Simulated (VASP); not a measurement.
# B26P27Pt (a cell with a defect) in VASP: single point with PBE0

Aim: the single point of B26P27Pt (a cell with a defect) with PBE0.

Everything below comes from runs of VASP 6.6.1. Logs are shortened: lines on timing, memory, paths and dates and some standing lists are left out, and cuts for length are marked.

## 1. Starting point

The cell holds a defect, 54 atoms: a = 9.648 Å, b = 9.648 Å, c = 9.648 Å, α = 60.00°, β = 60.00°, γ = 60.00°.

The cell was built by a generator and needn't be a form met in nature.

## 2. Single point, PBE0, collinear spin, zero start

POSCAR reads:

```
B26P27Pt
1.0
    0.0000000000      6.8221475700      6.8221475700
    6.8221475700      0.0000000000      6.8221475700
    6.8221475700      6.8221475700      0.0000000000
B P Pt
26 27 1
Direct
   -0.0010299256      0.0004601067     -0.0005360156
   -0.0010303277      0.0004600540      0.3322726129
    0.0026146867     -0.0087134052      0.6686326969
   -0.0013061597      0.3340020539     -0.0007644632
    0.0026146845      0.3368202723      0.3230990127
    0.0026143850      0.3368203110      0.6686327354
   -0.0013065245      0.6674228142     -0.0007646452
   -0.0010298771      0.6676516626      0.3322725240
   -0.0013059634      0.6674231302      0.6658141277
    0.3315741123      0.0006056740     -0.0005065256
    0.3314733312      0.0005949072      0.3324069690
    0.3314726659      0.0005942604      0.6666920546
    0.3276154268      0.3359723886     -0.0002055616
    0.3314729032      0.3348793680      0.3324065349
    0.3276146434      0.3359720628      0.6677845013
    0.3315743066      0.6676809688     -0.0005067091
    0.3315738434      0.6676811964      0.3324181638
    0.3276150323      0.6679826659      0.6677846958
    0.6669465520     -0.0041908282      0.0009763439
    0.6659137843      0.0005428466      0.3323550201
    0.6669464968     -0.0041913337      0.6674342193
    0.6669467872      0.3356224641      0.0009763382
    0.6669464158      0.3356217773      0.3276212903
    0.6655291596      0.6673377222     -0.0008498066
    0.6669462882      0.6691642075      0.3276215896
    0.6669465990      0.6691643053      0.6674348858
    0.2495053464      0.2508606344      0.2481271010
    0.2495054621      0.2508599055      0.5826721597
    0.2482069604      0.2496259100      0.9166666961
    0.2483884060      0.5848910920      0.2489434613
    0.2482070193      0.5848543538      0.5814383998
    0.2482066723      0.5848547750      0.9166669212
    0.2483881233      0.9171315584      0.2489438469
    0.2495052619      0.9163153714      0.5826726490
    0.2483882216      0.9171310609      0.9167038040
    0.5815672175      0.2505636679      0.2495172970
    0.5705802399      0.2400272704      0.5718399512
    0.5705812209      0.2400280758      0.9487174732
    0.5806970971      0.5849810370      0.2486944684
    0.5705807284      0.6169059426      0.5718404262
    0.5806971285      0.5849816271      0.9167939503
    0.5815677296      0.9177054406      0.2495175324
    0.5815669631      0.9177053190      0.5823757834
    0.5806972470      0.9168820691      0.9167933277
    0.9163679861      0.2498101379      0.2480131907
    0.9730085729      0.2315110298      0.5633235452
    0.9163685130      0.2498098286      0.9169752001
    0.9163679919      0.5851629584      0.2480132202
    0.9163683326      0.5851628257      0.5816223068
    0.9153440836      0.5840659347      0.9158781204
    0.9156768390      0.9172882883      0.2491005394
    0.9163680650      0.9162007498      0.5816225954
    0.9163682378      0.9162007062      0.9169752465
    0.6826569006      0.3282950128      0.6601062445
```

INCAR.step1 reads:

```
SYSTEM = B26P27Pt
PREC = Accurate ; ENCUT = 520
EDIFF = 1E-5 ; ISMEAR = -1
SIGMA = 0.01 ; LREAL = Auto
LASPH = .True. ; NELM = 150
ALGO = Normal ; ISIF = 2
LWAVE = .True. ; LCHARG = .False.
ISPIN = 2 ; MAGMOM = 0 0 0 0 0 0 0 0 0 0 0 0 0 0 0 0 0 0 0 0 0 0 0 0 0 0 0 0 0 0 0 0 0 0 0 0 0 0 0 0 0 0 0 0 0 0 0 0 0 0 0 0 0 0
LORBIT = 11 ; NUPDOWN = 0.0
LMAXMIX = 4 ; GGA = PE
NELECT = 222.0 ; NBANDS = 148
LUSENCCL = .False.
```

INCAR.step2 reads:

```
SYSTEM = B26P27Pt
PREC = Accurate ; ENCUT = 520
EDIFF = 1E-7 ; ISMEAR = -1
SIGMA = 0.01 ; LREAL = Auto
LASPH = .True. ; NELM = 150
ALGO = Normal ; ISIF = 2
LWAVE = .False. ; LCHARG = .False.
ISPIN = 2 ; MAGMOM = 0 0 0 0 0 0 0 0 0 0 0 0 0 0 0 0 0 0 0 0 0 0 0 0 0 0 0 0 0 0 0 0 0 0 0 0 0 0 0 0 0 0 0 0 0 0 0 0 0 0 0 0 0 0
LORBIT = 11 ; NUPDOWN = 0.0
LMAXMIX = 4 ; GGA = PE
LHFCALC = .True. ; AEXX = 0.25
PRECFOCK = Fast ; ISTART = 1
NELECT = 222.0 ; NBANDS = 148
LUSENCCL = .False.
```

KPOINTS reads:

```
Automatic mesh
0
Gamma
  1 1 1
  0 0 0
```

Potentials or basis: VASP PAW PBE potentials, release 64 (B, P, Pt).

Run with:

```console
cat potpaw_PBE.64/B/POTCAR potpaw_PBE.64/P/POTCAR potpaw_PBE.64/Pt/POTCAR > POTCAR
cp INCAR.step1 INCAR
mpirun -np 1 vasp_gam > vasp.out
cp INCAR.step2 INCAR
mpirun -np 1 vasp_gam > vasp.out
```

OUTCAR:

```text
SYSTEM = B26P27Pt
   PREC = Accurate
   ENCUT = 520
   EDIFF = 1E-7
   ISMEAR = -1
   LREAL = Auto
   LASPH = .True.
   NELM = 150
   ISIF = 2
   ISPIN = 2
   LORBIT = 11
   NUPDOWN = 0.0
   GGA = PE
   LHFCALC = .True.
   AEXX = 0.25
   PRECFOCK = Fast
   ISTART = 1
   NELECT = 222.0

 ion  position               nearest neighbor table
   1  0.999  0.000  0.999-  47 1.96  53 1.96  35 1.96  51 1.97
   2  0.999  0.000  0.332-  52 1.96  45 1.96  33 1.96  51 1.97
   3  0.003  0.991  0.669-  46 1.94  34 1.95  53 1.96  52 1.96
   4  0.999  0.334  0.999-  45 1.96  47 1.96  29 1.97  50 1.97
   5  0.003  0.337  0.323-  46 1.94  27 1.95  45 1.96  48 1.96
   6  0.003  0.337  0.669-  46 1.94  28 1.95  47 1.96  49 1.96
[... 24 lines left out ...]
  31  0.248  0.585  0.581-  15 1.96  18 1.96  17 1.96   9 1.97
  32  0.248  0.585  0.917-  18 1.96  13 1.96  16 1.96   7 1.97
  33  0.248  0.917  0.249-   2 1.96  17 1.97  10 1.97  11 1.97
  34  0.250  0.916  0.583-   3 1.95  18 1.96  11 1.97  12 1.97  46 2.87
  35  0.248  0.917  0.917-   1 1.96  16 1.97  10 1.97  12 1.97
  36  0.582  0.251  0.250-  22 1.96  23 1.96  20 1.97  14 1.97
  37  0.571  0.240  0.572-  15 1.93  21 1.94  23 1.94  54 2.28
  38  0.571  0.240  0.949-  13 1.93  22 1.94  19 1.94  54 2.28
  39  0.581  0.585  0.249-  17 1.96  23 1.96  25 1.96  24 1.97
  40  0.571  0.617  0.572-  18 1.93  26 1.94  25 1.94  54 2.28
  41  0.581  0.585  0.917-  16 1.96  26 1.96  22 1.96  24 1.97
  42  0.582  0.918  0.250-  19 1.96  25 1.96  20 1.97  11 1.97
  43  0.582  0.918  0.582-  26 1.96  21 1.96  20 1.97  12 1.97
  44  0.581  0.917  0.917-  10 1.96  21 1.96  19 1.96  24 1.97
  45  0.916  0.250  0.248-   5 1.96   4 1.96   2 1.96  23 1.97
  46  0.973  0.232  0.563-   6 1.94   3 1.94   5 1.94  54 2.29  28 2.87  34 2.87  27 2.87
  47  0.916  0.250  0.917-   6 1.96   4 1.96   1 1.96  22 1.97
  48  0.916  0.585  0.248-   5 1.96   7 1.96   8 1.96  25 1.97
  49  0.916  0.585  0.582-   6 1.96   9 1.96   8 1.96  26 1.97
  50  0.915  0.584  0.916-  24 1.97   7 1.97   4 1.97   9 1.97
  51  0.916  0.917  0.249-   1 1.97   8 1.97   2 1.97  20 1.97
  52  0.916  0.916  0.582-   3 1.96   9 1.96   2 1.96  21 1.97
  53  0.916  0.916  0.917-   3 1.96   7 1.96   1 1.96  19 1.97
  54  0.683  0.328  0.660-  37 2.28  40 2.28  38 2.28  46 2.29

  LATTYP: Found a face centered cubic cell.
 ALAT       =    13.6442951400

  Lattice vectors:

 A1 = (   0.0000000000,   6.8221475700,   6.8221475700)
 A2 = (   6.8221475700,   0.0000000000,   6.8221475700)
 A3 = (   6.8221475700,   6.8221475700,   0.0000000000)

Analysis of symmetry for initial positions (statically):
[... 5 lines left out ...]
 face centered cubic supercell.

 Subroutine GETGRP returns: Found  6 space group operations
 (whereof  1 operations were pure point group operations)
 out of a pool of 48 trial point group operations.

The static configuration has the point symmetry C_1 .
 The point group associated with its full space group is C_3v.

Analysis of symmetry for dynamics (positions and initial velocities):
[... 5 lines left out ...]
 face centered cubic supercell.

 Subroutine GETGRP returns: Found  6 space group operations
 (whereof  1 operations were pure point group operations)
 out of a pool of 48 trial point group operations.

The dynamic configuration has the point symmetry C_1 .
 The point group associated with its full space group is C_3v.

Analysis of structural, dynamic, and magnetic symmetry:
=====================================================================
 Subroutine PRICEL returns:
 Original cell was already a primitive cell.

 Routine SETGRP: Setting up the symmetry group for a
 face centered cubic supercell.

 Subroutine GETGRP returns: Found  6 space group operations
 (whereof  1 operations were pure point group operations)
 out of a pool of 48 trial point group operations.

The overall configuration has the point symmetry C_1 .
 The point group associated with its full space group is C_3v.

 Subroutine INISYM returns: Found  6 space group operations
 (whereof  1 operations are pure point group operations),
 and found     1 'primitive' translations

----------------------------------------------------------------------------------------

                                     Primitive cell

  volume of cell :     635.0287

[... 179 lines left out ...]
   NELECT =     222.0000    total number of electrons
   NUPDOWN=       0.0000    fix difference up-down
   EMIN   =  10.00;   EMAX   =-10.00  energy-range for DOS
   EFERMI =   0.00;   METHOD = LEGACY
   ISMEAR =    -1;   SIGMA  =   0.01  broadening in eV -4-tet -1-fermi 0-gaus
   EFERMI_NEDOS =   21; number of points for ismear=-14 and -15
   IALGO  =     38    algorithm
   IMIX   =      1    mixing-type and parameters
     AMIX     =   0.40;   BMIX     =  1.00
     AMIX_MAG =   1.60;   BMIX_MAG =  1.00
  volume/ion in A,a.u.               =      11.76        79.36
  Fermi-wavevector in a.u.,A,eV,Ry     =   1.153262  2.179350 18.095934  1.330014
  Thomas-Fermi vector in A             =   2.289907
   LORBIT       =     11    0 simple, 1 ext, 2 COOP (PROOUT), +10 PAW based schemes
   GGA     = PE    functional components
   LHFCALC =     T    Hartree Fock is set to
   PRECFOCK=fast      Normal, Fast or Accurate (Low or Medium for compatibility)
   ENCUT4O =  -1.0   cutoff for four orbital integrals eV
   NKREDX  =     1    reduce k-point grid by
   NKREDY  =     1    reduce k-point grid by
   NKREDZ  =     1    reduce k-point grid by
   AEXX    =    0.2500 exact exchange contribution
   HFSCREEN=    0.0000 screening length (either q_TF or 0.3 A-1)
   HFSCREENC=   0.0000 screening length for correlation (either q_TF or 0.3 A-1)
   ENCUTFOCK=  -1.0 apply spherical cutoff to Coloumb kernel
   IVDW    =     0    specifies the selected vdW correction
   LEPSILON=     F    determine dielectric tensor
   LRPA    =     F    only Hartree local field effects (RPA)
 spin polarized calculation
  energy-cutoff  :      520.00
  volume of cell :      635.03
 maximum number of plane-waves:      8481
 NGX is ok and might be reduce to    70
  NGX = 36; NGY = 36; NGZ = 36

 number of electron     221.9999998 magnetization       0.0000000

 number of electron     221.9999998 magnetization      -0.0000000

 Free energy of the ion-electron system (eV)
  ---------------------------------------------------
  ext. energy  EPLUGINS =         0.00000000
  ---------------------------------------------------
  free energy    TOTEN  =      -419.53562035 eV

  energy without entropy =     -419.53562035  energy(sigma->0) =     -419.53562035

 E-fermi :   8.4292     XC(G=0):  -8.6235

 val. band max:        8.1550257064   @ k =   0.0000   0.0000   0.0000
 cond. band min:       9.4944182067   @ k =   0.0000   0.0000   0.0000
 fundamental gap:      1.3393925004
 Fermi energy:         8.4292159013

 spin component 1

 k-point     1 :       0.0000    0.0000    0.0000
  band No.  band energies     occupation
      1     -10.3246      1.00000
      2      -8.4600      1.00000
      3      -8.4599      1.00000
      4      -8.4098      1.00000
      5      -8.2634      1.00000
      6      -8.1606      1.00000
[... 115 lines left out ...]
    122      11.0090      0.00000
    123      11.0090      0.00000
 Fermi energy:         8.4292159013

 spin component 2

 k-point     1 :       0.0000    0.0000    0.0000
  band No.  band energies     occupation
      1     -10.3246      1.00000
      2      -8.4600      1.00000
      3      -8.4599      1.00000
      4      -8.4098      1.00000
      5      -8.2634      1.00000
      6      -8.1606      1.00000
[... 115 lines left out ...]
    122      11.0090      0.00000
    123      11.0090      0.00000
 [bands above 123 left out]

------------------------ aborting loop because EDIFF is reached ----------------------------------------

  FORCE on cell =-STRESS in cart. coord.  units (eV):
  Direction    XX          YY          ZZ          XY          YZ          ZX
  --------------------------------------------------------------------------------------
  -------------------------------------------------------------------------------------
  Total       -3.7272564     -3.7272564     -3.7272564     -0.8568220      0.8568220     -0.8568220
  in kB       -9.4038682     -9.4038682     -9.4038682     -2.1617619      2.1617619     -2.1617619
  external PRESSURE =      -9.4038682 kB  Pullay stress =       0.0000000 kB

 VOLUME and BASIS-vectors are now :
 -----------------------------------------------------------------------------
  energy-cutoff  :      520.00
  volume of cell :      635.03
      direct lattice vectors                 reciprocal lattice vectors
     0.000000000  6.822147570  6.822147570    -0.073290704  0.073290704  0.073290704
     6.822147570  0.000000000  6.822147570     0.073290704 -0.073290704  0.073290704
     6.822147570  6.822147570  0.000000000     0.073290704  0.073290704 -0.073290704

 POSITION                                       TOTAL-FORCE (eV/Angst)
 -----------------------------------------------------------------------------------
      6.82163     13.63361      6.81826         0.006963     -0.018295     -0.006963
      2.26995      9.08193      6.81826         0.018295     -0.006963     -0.006963
     11.32421      4.57935      6.78054        -0.256205      0.256205      0.095368
      9.09554     13.63017      9.09185         0.023699     -0.023699     -0.031870
      4.50207      2.22207      2.31568        -0.256205      0.095368      0.256205
      6.85935      4.57935      2.31567        -0.095368      0.256205      0.256205
[... 46 lines left out ...]
     12.50620     12.50734     12.50206         0.038800      0.000153     -0.069683
      6.74302      9.16053      6.89686        -0.685219      0.685219      0.685219
 -----------------------------------------------------------------------------------
    total drift:                               -0.012332      0.012280      0.011799

  FREE ENERGIE OF THE ION-ELECTRON SYSTEM (eV)
  ---------------------------------------------------
  free  energy   TOTEN  =      -419.5356203501 eV

  energy  without entropy=     -419.5356203501  energy(sigma->0) =     -419.53562035

 total charge

# of ion       s       p       d       tot
------------------------------------------
    1        0.637   1.312   0.000   1.949
    2        0.637   1.312   0.000   1.949
    3        0.659   1.298   0.000   1.957
    4        0.636   1.310   0.000   1.946
    5        0.659   1.298   0.000   1.957
    6        0.659   1.298   0.000   1.957
[... 46 lines left out ...]
   53        0.967   1.624   0.000   2.591
   54        0.843   0.619   8.344   9.806
--------------------------------------------------
tot         43.867  78.112   8.344 130.322

 magnetization (x)

# of ion       s       p       d       tot
------------------------------------------
    1       -0.000  -0.000   0.000  -0.000
    2       -0.000  -0.000   0.000  -0.000
    3        0.000   0.000   0.000   0.000
    4       -0.000  -0.000   0.000  -0.000
    5        0.000   0.000   0.000   0.000
    6        0.000   0.000   0.000   0.000
[... 46 lines left out ...]
   53        0.000   0.000   0.000   0.000
   54       -0.000  -0.000   0.000  -0.000
--------------------------------------------------
tot          0.000  -0.000   0.000  -0.000
```

Wall time 4 min (1 × NVIDIA H100 80GB with 1 thread of AMD EPYC 7R13 (Zen 3), shared host); peak memory 1.8 GiB.

What came out:

* Free energy: -419.5356 eV
* Largest force: 1.187 eV/Å
* Net moment: 0.00 μB per cell
* Valence electrons inside the program's atomic spheres: B 1.95, 1.96, 1.94, 1.98; P 2.56, 2.59, 2.58, 2.63; Pt 9.81

Forces on the atoms (eV/Å):
```
B    0.007 -0.018 -0.007
B    0.018 -0.007 -0.007
B   -0.256  0.256  0.095
B    0.024 -0.024 -0.032
B   -0.256  0.095  0.256
B   -0.095  0.256  0.256
B    0.032 -0.024 -0.024
B    0.007 -0.007 -0.018
B    0.024 -0.032 -0.024
B   -0.012  0.012 -0.031
B    0.018  0.010  0.010
B   -0.010 -0.018  0.010
B   -0.053  0.317  0.053
B   -0.010  0.010 -0.018
B   -0.317  0.053  0.053
B    0.031  0.012  0.012
B   -0.012 -0.031  0.012
B   -0.053  0.053  0.317
B   -0.201 -0.008  0.217
B   -0.087  0.087  0.087
B    0.008  0.201  0.217
B   -0.217 -0.008  0.201
B    0.008  0.217  0.201
B    0.022 -0.022 -0.022
B   -0.201  0.217 -0.008
B   -0.217  0.201 -0.008
P    0.412 -0.525 -0.412
P    0.525 -0.412 -0.412
P    0.032 -0.032  0.204
P   -0.046  0.046  0.037
P    0.032  0.204 -0.032
P   -0.204 -0.032 -0.032
P   -0.037  0.046  0.046
P    0.412 -0.412 -0.525
P   -0.046  0.037  0.046
P    0.125 -0.125 -0.433
P    0.992  0.062  0.062
P   -0.062 -0.992  0.062
P    0.103 -0.071 -0.103
P   -0.062  0.062 -0.992
P    0.071 -0.103 -0.103
P    0.433 -0.125 -0.125
P    0.125 -0.433 -0.125
P    0.103 -0.103 -0.071
P    0.000 -0.070 -0.039
P   -0.498  0.498  0.498
P    0.070  0.000 -0.039
P    0.039 -0.070  0.000
P    0.070 -0.039  0.000
P   -0.122  0.122  0.122
P   -0.022  0.022  0.022
P    0.000 -0.039 -0.070
P    0.039  0.000 -0.070
Pt  -0.685  0.685  0.685
```

Caveat: the cell carries a net charge on a neutralising background, which shifts energy and pressure; the cell is charged against a uniform background, so pressure and absolute levels hang on convention; the PAW data sets were made with another functional, which shifts forces and pressure a little; the total moment is fixed, so each spin has its own Fermi level. Spin-orbit coupling is left out, which matters for the levels of Pt.
